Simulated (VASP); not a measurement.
CuBiSeO, 8 atoms in the cell. Symmetry: P4/nmm, No. 129, tetragonal system. The conventional cell has a = 3.950 Å, b = 3.950 Å, c = 9.068 Å, α = 90.00°, β = 90.00°, γ = 90.00°. Around Cu (site symmetry -4m2) lie 4 Se at 2.52 Å and 4 Cu at 2.79 Å. Around Bi (site symmetry 4mm) lie 4 O at 2.35 Å. Se (site symmetry 4mm) is surrounded by 4 Cu at 2.52 Å. Around O (site symmetry -4m2) lie 4 Bi at 2.35 Å. The cell is a database's computed one.

```yaml
Program: VASP 6.6.1
Task: relaxation of cell and atoms
Functional: PBEsol
Potentials_or_basis: VASP PAW PBE potentials, release 64 (Cu, Bi_d, Se, O)
Cutoff: 600 eV
k_mesh: 8 × 8 × 4
Occupations: gaussian, width 0.03 eV
Spin: no spin polarisation
Further_INCAR_settings: ALGO = Normal; EDIFF = 1e-06; IBRION = 2; EDIFFG = -0.01; NSW = 90; ISIF = 3
```

Potentials or basis: VASP PAW PBE potentials, release 64 (Cu, Bi_d, Se, O).

Launch:

```sh
$ cat potpaw_PBE.64/Cu/POTCAR potpaw_PBE.64/Bi_d/POTCAR potpaw_PBE.64/Se/POTCAR potpaw_PBE.64/O/POTCAR > POTCAR
$ mpirun -np 2 vasp_std > vasp.out
```

Hardware: 2 MPI ranks on Intel(R) Xeon(R) 6975P-C (Granite Rapids) (shared host).

Q: Estimate the wall time of this run.

A: It took 12 min on 2 MPI ranks on Intel(R) Xeon(R) 6975P-C (Granite Rapids), on a shared host, peak memory 0.48 GiB a rank. Counts: scf iterations 95, k points 45, ion steps 12.
